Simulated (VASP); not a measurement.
# VPt (Pmma) in VASP: electric field gradients with r2SCAN

Aim: the electric field gradients of VPt with r2SCAN.

Everything below comes from runs of VASP 6.6.1. Logs are shortened: lines on timing, memory, paths and dates and some standing lists are left out, and cuts for length are marked.

## Step 1: The cell of the first run

It takes space group Pmma (No. 51, orthorhombic). The conventional cell has a = 4.393 Å, b = 2.682 Å, c = 4.772 Å, α = 90.00°, β = 90.00°, γ = 90.00°. V (site symmetry mm2) has 8 Pt at 2.67 to 2.78 Å and 4 V at 2.68 to 2.73 Å within 3.5 Å. Within 3.5 Å of Pt (site symmetry mm2) lie 8 V at 2.67 to 2.78 Å and 4 Pt at 2.68 to 2.79 Å.

## Step 2: Electric field gradients, r2SCAN

Input file POSCAR:

```
VPt
1.0
    4.3926920100      0.0000000000      0.0000000000
    0.0000000000      2.6824038400      0.0000000000
    0.0000000000      0.0000000000      4.7721986100
V Pt
2 2
Direct
    0.2500000000      0.0000000000      0.1705165500
    0.7500000000      0.0000000000      0.8294834500
    0.2500000000      0.5000000000      0.6804687500
    0.7500000000      0.5000000000      0.3195312500
```

Input file INCAR.step1:

```
SYSTEM = VPt
PREC = Accurate
ENCUT = 520
ISMEAR = -1
SIGMA = 0.05
LREAL = .FALSE.
LASPH = .TRUE.
NELM = 100
NBANDS = 31
GGA = PE
ALGO = Normal
EDIFF = 1E-4
LWAVE = .TRUE.
LCHARG = .FALSE.
```

Input file INCAR.step2:

```
SYSTEM = VPt
PREC = Accurate
ENCUT = 520
EDIFF = 1E-8
ISMEAR = -1
SIGMA = 0.05
LREAL = .FALSE.
LASPH = .TRUE.
NELM = 100
ALGO = Normal
ISIF = 2
LWAVE = .FALSE.
LCHARG = .FALSE.
METAGGA = R2SCAN
LMIXTAU = .TRUE.
LEFG = .TRUE.
NBANDS = 31
ISTART = 1
```

Input file KPOINTS:

```
Automatic mesh
0
G
  8 12 7
  0 0 0
```

Potentials or basis: VASP PAW PBE potentials, release 64 (V_sv, Pt).

Started as:

```bash
$ cat potpaw_PBE.64/V_sv/POTCAR potpaw_PBE.64/Pt/POTCAR > POTCAR
$ cp INCAR.step1 INCAR
$ mpirun -np 1 vasp_std > vasp.out
$ cp INCAR.step2 INCAR
$ mpirun -np 1 vasp_std > vasp.out
```

OUTCAR:

```text
SYSTEM = VPt
   PREC = Accurate
   ENCUT = 520
   EDIFF = 1E-8
   ISMEAR = -1
   LREAL = .FALSE.
   LASPH = .TRUE.
   NELM = 100
   ISIF = 2
   METAGGA = R2SCAN
   ISTART = 1

 ion  position               nearest neighbor table
   1  0.250  0.000  0.171-   4 2.67   4 2.67   4 2.67   4 2.67   3 2.70   3 2.70   2 2.73   2 2.73
                             3 2.78   3 2.78
   2  0.750  0.000  0.829-   3 2.67   3 2.67   3 2.67   3 2.67   4 2.70   4 2.70   1 2.73   1 2.73
                             4 2.78   4 2.78
   3  0.250  0.500  0.680-   2 2.67   2 2.67   2 2.67   2 2.67   1 2.70   1 2.70   1 2.78   1 2.78
                             4 2.79   4 2.79
   4  0.750  0.500  0.320-   1 2.67   1 2.67   1 2.67   1 2.67   2 2.70   2 2.70   2 2.78   2 2.78
                             3 2.79   3 2.79

  LATTYP: Found a simple orthorhombic cell.
 ALAT       =     2.6824038400
 B/A-ratio  =     1.6375953331
 C/A-ratio  =     1.7790753722

  Lattice vectors:

 A1 = (   0.0000000000,  -2.6824038400,   0.0000000000)
 A2 = (   4.3926920100,   0.0000000000,   0.0000000000)
 A3 = (   0.0000000000,   0.0000000000,   4.7721986100)

Analysis of symmetry for initial positions (statically):
=====================================================================
 Subroutine PRICEL returns:
 Original cell was already a primitive cell.

 Routine SETGRP: Setting up the symmetry group for a
 simple orthorhombic supercell.

 Subroutine GETGRP returns: Found  8 space group operations
 (whereof  4 operations were pure point group operations)
 out of a pool of  8 trial point group operations.

The static configuration has the point symmetry C_2h.
 The point group associated with its full space group is D_2h.

Analysis of symmetry for dynamics (positions and initial velocities):
=====================================================================
 Subroutine PRICEL returns:
 Original cell was already a primitive cell.

 Routine SETGRP: Setting up the symmetry group for a
 simple orthorhombic supercell.

 Subroutine GETGRP returns: Found  8 space group operations
 (whereof  4 operations were pure point group operations)
 out of a pool of  8 trial point group operations.

The dynamic configuration has the point symmetry C_2h.
 The point group associated with its full space group is D_2h.

 Subroutine INISYM returns: Found  8 space group operations
 (whereof  4 operations are pure point group operations),
 and found     1 'primitive' translations

----------------------------------------------------------------------------------------

                                     Primitive cell

  volume of cell :      56.2307

  direct lattice vectors                    reciprocal lattice vectors
     4.392692010  0.000000000  0.000000000     0.227650834  0.000000000  0.000000000
     0.000000000  2.682403840  0.000000000     0.000000000  0.372799944  0.000000000
     0.000000000  0.000000000  4.772198610     0.000000000  0.000000000  0.209547021

  length of vectors
     4.392692010  2.682403840  4.772198610     0.227650834  0.372799944  0.209547021

  position of ions in fractional coordinates (direct lattice)
     0.250000000  0.000000000  0.170516550
     0.750000000  0.000000000  0.829483450
     0.250000000  0.500000000  0.680468750
     0.750000000  0.500000000  0.319531250

  ion indices of the primitive-cell ions
   primitive index   ion index
                 1           1
                 2           2
                 3           3
                 4           4

----------------------------------------------------------------------------------------

 KPOINTS: Automatic mesh
[... 51 lines left out ...]
   number of dos      NEDOS =    301   number of ions     NIONS =      4
   total plane-waves  NPLWV =  25920
   dimension x,y,z NGX =    36 NGY =   20 NGZ =   36
   dimension x,y,z NGXF=    72 NGYF=   40 NGZF=   72
   ions per type =               2   2
   NGX,Y,Z   is equivalent  to a cutoff of  13.62, 12.40, 12.54 a.u.
   NGXF,Y,Z  is equivalent  to a cutoff of  27.25, 24.79, 25.08 a.u.
 SYSTEM =  VPt
   PREC   = accura    normal or accurate (medium, high low for compatibility)
   ISTART =      1    job   : 0-new  1-cont  2-samecut
   ICHARG =      0    charge: 1-file 2-atom 10-const
   ISPIN  =      1    spin polarized calculation?
   LNONCOLLINEAR =      F non collinear calculations
   LSORBIT =      F    spin-orbit coupling
   LASPH  =      T    aspherical Exc in radial PAW
   ENCUT  =  520.0 eV  38.22 Ry    6.18 a.u.   8.17  4.99  8.87*2*pi/ulx,y,z
   NELM   =    100;   NELMIN=  2; NELMDL=  0     # of ELM steps
   EDIFF  = 0.1E-07   stopping-criterion for ELM
   LREAL  =      F    real-space projection
   EDIFFG = 0.1E-06   stopping-criterion for IOM
   NSW    =      0    number of steps for IOM
   IBRION =     -1    ionic relax: 0-MD 1-quasi-New 2-CG
   NFREE  =      0    steps in history (QN), initial steepest desc. (CG)
   ISIF   =      2    stress and relaxation
   ISYM   =      2    0-nonsym 1-usesym 2-fastsym
   POTIM  = 0.5000    time-step for ionic-motion
   TEBEG  =    0.0;   TEEND  =   0.0 temperature during run
   PSTRESS=    0.0 pullay stress
   NELECT =      46.0000    total number of electrons
   NUPDOWN=      -1.0000    fix difference up-down
   EMIN   =  10.00;   EMAX   =-10.00  energy-range for DOS
   EFERMI =   0.00;   METHOD = LEGACY
   ISMEAR =    -1;   SIGMA  =   0.05  broadening in eV -4-tet -1-fermi 0-gaus
   EFERMI_NEDOS =   21; number of points for ismear=-14 and -15
   IALGO  =     38    algorithm
   IMIX   =      4    mixing-type and parameters
     AMIX     =   0.40;   BMIX     =  1.00
     AMIX_MAG =   1.60;   BMIX_MAG =  1.00
  volume/ion in A,a.u.               =      14.06        94.87
  Fermi-wavevector in a.u.,A,eV,Ry     =   1.531098  2.893356 31.895605  2.344261
  Thomas-Fermi vector in A             =   2.638490
   LORBIT       =      0    0 simple, 1 ext, 2 COOP (PROOUT), +10 PAW based schemes
   METAGGA = R2SCAN    functional components
   LHFCALC =     F    Hartree Fock is set to
   AEXX    =    0.0000 exact exchange contribution
   IVDW    =     0    specifies the selected vdW correction
   LEPSILON=     F    determine dielectric tensor
   LRPA    =     F    only Hartree local field effects (RPA)
 non-spin polarized calculation
  energy-cutoff  :      520.00
  volume of cell :       56.23
 maximum number of plane-waves:      1538
 NGX is ok and might be reduce to    36
   NGX = 17   NGY =  9   NGZ = 17

 number of electron      45.9999995 magnetization

 Free energy of the ion-electron system (eV)
  ---------------------------------------------------
  ext. energy  EPLUGINS =         0.00000000
  ---------------------------------------------------
  free energy    TOTEN  =      -133.69545816 eV

  energy without entropy =     -133.66735841  energy(sigma->0) =     -133.68140828

 E-fermi :  11.0912     XC(G=0): -14.5072

 val. band max:       11.0882754997   @ k =   0.0000   0.1667   0.2857
 cond. band min:      11.0961042780   @ k =   0.5000   0.5000   0.4286
 fundamental gap:      0.0078287784
 Fermi energy:        11.0911705659

 k-point     1 :       0.0000    0.0000    0.0000
  band No.  band energies     occupation
      1     -55.8954      2.00000
      2     -55.8458      2.00000
      3     -28.7019      2.00000
      4     -28.6922      2.00000
      5     -28.5827      2.00000
      6     -28.4455      2.00000
[... 805 lines left out ...]
     30      14.1905      0.00000
     31      17.8366      0.00000

 [... further k-points ...]

------------------------ aborting loop because EDIFF is reached ----------------------------------------

  FORCE on cell =-STRESS in cart. coord.  units (eV):
  Direction    XX          YY          ZZ          XY          YZ          ZX
  --------------------------------------------------------------------------------------
  -------------------------------------------------------------------------------------
  Total       -0.1505560     -0.0386982      0.0955087      0.0000000      0.0000000      0.0000000
  in kB       -4.2897809     -1.1026251      2.7213237      0.0000000      0.0000000      0.0000000
  external PRESSURE =      -0.8903608 kB  Pullay stress =       0.0000000 kB

 VOLUME and BASIS-vectors are now :
 -----------------------------------------------------------------------------
  energy-cutoff  :      520.00
  volume of cell :       56.23
      direct lattice vectors                 reciprocal lattice vectors
     4.392692010  0.000000000  0.000000000     0.227650834  0.000000000  0.000000000
     0.000000000  2.682403840  0.000000000     0.000000000  0.372799944  0.000000000
     0.000000000  0.000000000  4.772198610     0.000000000  0.000000000  0.209547021

 POSITION                                       TOTAL-FORCE (eV/Angst)
 -----------------------------------------------------------------------------------
      1.09817      0.00000      0.81374         0.000000     -0.000000      0.007109
      3.29452      0.00000      3.95846         0.000000     -0.000000     -0.007109
      1.09817      1.34120      3.24733        -0.000000      0.000000     -0.021090
      3.29452      1.34120      1.52487         0.000000     -0.000000      0.021090
 -----------------------------------------------------------------------------------
    total drift:                                0.000000     -0.000000     -0.000000

  FREE ENERGIE OF THE ION-ELECTRON SYSTEM (eV)
  ---------------------------------------------------
  free  energy   TOTEN  =      -133.6954581578 eV

  energy  without entropy=     -133.6673584074  energy(sigma->0) =     -133.68140828

 Electric field gradients (V/A^2)
---------------------------------------------------------------------
 ion       V_xx      V_yy      V_zz      V_xy      V_xz      V_yz
---------------------------------------------------------------------
   1     -22.124     6.800    15.325     0.000    -0.000     0.000
   2     -22.124     6.800    15.325     0.000    -0.000    -0.000
   3     -23.840    -3.646    27.486     0.000    -0.000    -0.000
   4     -23.840    -3.646    27.486    -0.000    -0.000     0.000
---------------------------------------------------------------------

 Electric field gradients after diagonalization (V/A^2)
 (convention: |V_zz| > |V_xx| > |V_yy|)
----------------------------------------------------------------------
 ion       V_xx      V_yy      V_zz     asymmetry (V_yy - V_xx)/ V_zz
----------------------------------------------------------------------
   1      15.325     6.800   -22.124       0.385
   2      15.325     6.800   -22.124       0.385
   3     -23.840    -3.646    27.486       0.735
   4     -23.840    -3.646    27.486       0.735
----------------------------------------------------------------------

           NMR quadrupolar parameters

 Cq : quadrupolar parameter    Cq=e*Q*V_zz/h
 eta: asymmetry parameters     (V_yy - V_xx)/ V_zz
 Q  : nuclear electric quadrupole moment in mb (millibarn)
----------------------------------------------------------------------
 ion       Cq(MHz)       eta       Q (mb)
----------------------------------------------------------------------
   1      -0.053       0.385       1.000
   2      -0.053       0.385       1.000
   3       0.066       0.735       1.000
   4       0.066       0.735       1.000
----------------------------------------------------------------------
```

It took 29 min on 1 thread of AMD EPYC 7R13, shared host; peak memory 0.3 GiB.

What came out:

| Quantity | Value |
| --- | --- |
| Free energy | -133.6955 eV |
| Pressure | -0.1 GPa |
| Largest force | 0.021 eV/Å |
| Band gap on the k mesh | zero (band 23 reaches 12.03 eV, above the bottom of band 24 at 9.80 eV) |

Forces on the atoms (eV/Å):
```
V    0.000  0.000  0.007
V    0.000  0.000 -0.007
Pt   0.000  0.000 -0.021
Pt   0.000  0.000  0.021
```

Levels at points of the mesh, in eV from the Fermi level:
```tsv
k point	band 21	band 22	band 23	band 24	band 25	band 26
(0.00, 0.00, 0.00)	-1.47	-0.83	-0.55	-0.09	-0.03	1.44
(0.50, 0.00, 0.00)	-1.17	-1.17	0.15	0.15	0.95	0.95
(0.00, 0.50, 0.00)	-0.77	-0.71	-0.47	0.42	1.16	1.51
(0.50, 0.50, 0.00)	-1.18	-1.18	0.30	0.30	1.12	1.12
```

Electric field gradients, principal values (V/Å²):
| atom | least | middle | greatest (by size) |
| --- | --- | --- | --- |
| 1 V | 6.800 | 15.325 | -22.124 |
| 2 V | 6.800 | 15.325 | -22.124 |
| 3 Pt | -3.646 | -23.840 | 27.486 |
| 4 Pt | -3.646 | -23.840 | 27.486 |

Caveat: without QUAD_EFG the Cq values of the log hold for a quadrupole moment of 1 mb, not for the nuclei; the PAW data sets were made with another functional, which shifts forces and pressure a little; spin-orbit coupling is left out, which moves the levels of the heavy elements.
